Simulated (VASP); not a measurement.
# ZrC: pressure against volume, fitted and tested on a withheld row

The database entry behind the starting cell differs from later determinations by our own check (an axis about 0.7 % long against later determinations), so it need not match the best structure at ambient conditions.

System: ZrC, 1 Zr and 1 C in the cell, space group Fm-3m. From the study “A VASP study of ZrC (PBEsol): structure first, properties next”.

Method: PBEsol; plane waves and PAW (Zr_sv, C) (VASP 6.6.1). Settings shared by all rows: PAW datasets (Zr_sv, C), PAW release PBE 64, 8×8×8 k-mesh, ENCUT 520 eV, ISMEAR 0, SIGMA 0.05 eV. Spin-orbit coupling is left out; it would split some degenerate bands. The k-sampling is coarse for a metal, so the Fermi level, pressures and the shape of the cell carry errors. No search among competing phases was made, and a listed structure need not be the one stable at ambient conditions. All values are for a static lattice at zero temperature.

Each row is one run; the cell is scaled evenly and the fractional positions agree within 0.0002.

Results; the value marked ? is withheld:

```
volume (Å³/atom)  pressure (GPa)
          11.978           16.50
          12.233               ?
          12.488            4.98
          12.742            0.02
          12.997           -4.47
          13.252           -8.54
          13.507          -12.22
```

Q: Fit the rows given and predict the pressure at volume = 12.233 Å³/atom.

**Law.** The bulk modulus is B = −dP/d ln V, and it changes with volume, so the pressure is fitted as a parabola in u = ln(V/12.742). In symbols, P = c0 + c1 u + c2 u², with pressure in GPa.

**Fit.** Least squares on 6 rows gives c0 = 0.029116, c1 = -237.219 and c2 = 469.844.

```
volume (Å³/atom)          u  computed      fit  computed − fit
          11.978  -0.061832     16.50   16.493           0.007
          12.488  -0.020135      4.98    4.996          -0.016
          12.742          0      0.02    0.029          -0.009
          12.997   0.019815     -4.47   -4.487           0.017
          13.252   0.039245     -8.54   -8.557           0.017
          13.507   0.058304    -12.22  -12.205          -0.015
```

At V = 12.742, where u = 0, the slope gives B = −dP/d ln V = 237 GPa. The fit crosses zero pressure at u = 1.2e-4, V = 12.74 Å³/atom.

**Prediction.** At volume = 12.233 Å³/atom, u = -0.040766, so the law predicts 10.481 GPa. The computed value is 10.46 GPa, 0.021 below the prediction (0.2 % of it). The row lies between fitted rows, so this is an interpolation. The miss is 1.5 times the rms residual of the fit, 0.014.

Wall times in the study that this comes from, which may hold more runs than are used here (VASP, SCF, PBEsol, ZrC, 2 atoms, k-mesh 8×8×8, cutoff 520 eV): 6 runs, 2.8 to 4.4 s each, on 2 MPI ranks of Intel Xeon 6975P-C (Granite Rapids), shared host.

[Lines on the potential files, build, host, timing and source positions are cut from VASP's logs without a mark.]

[Logs are printed without paths, hosts, clocks, repeated set-up lines and the standing remarks that a program may print on its own settings, such as how far it seeks lower states.]

[Hosts, paths, dates, database ids (printed as entryN), source tags and the programs' standing remarks are cut or masked in the printed files.]

[A measured line is paired with the nearest computed mode of its activity, which favours agreement.]

[In band tables of VASP the shares of atoms and orbitals are scaled to a sum of 1 inside the atoms' spheres.]
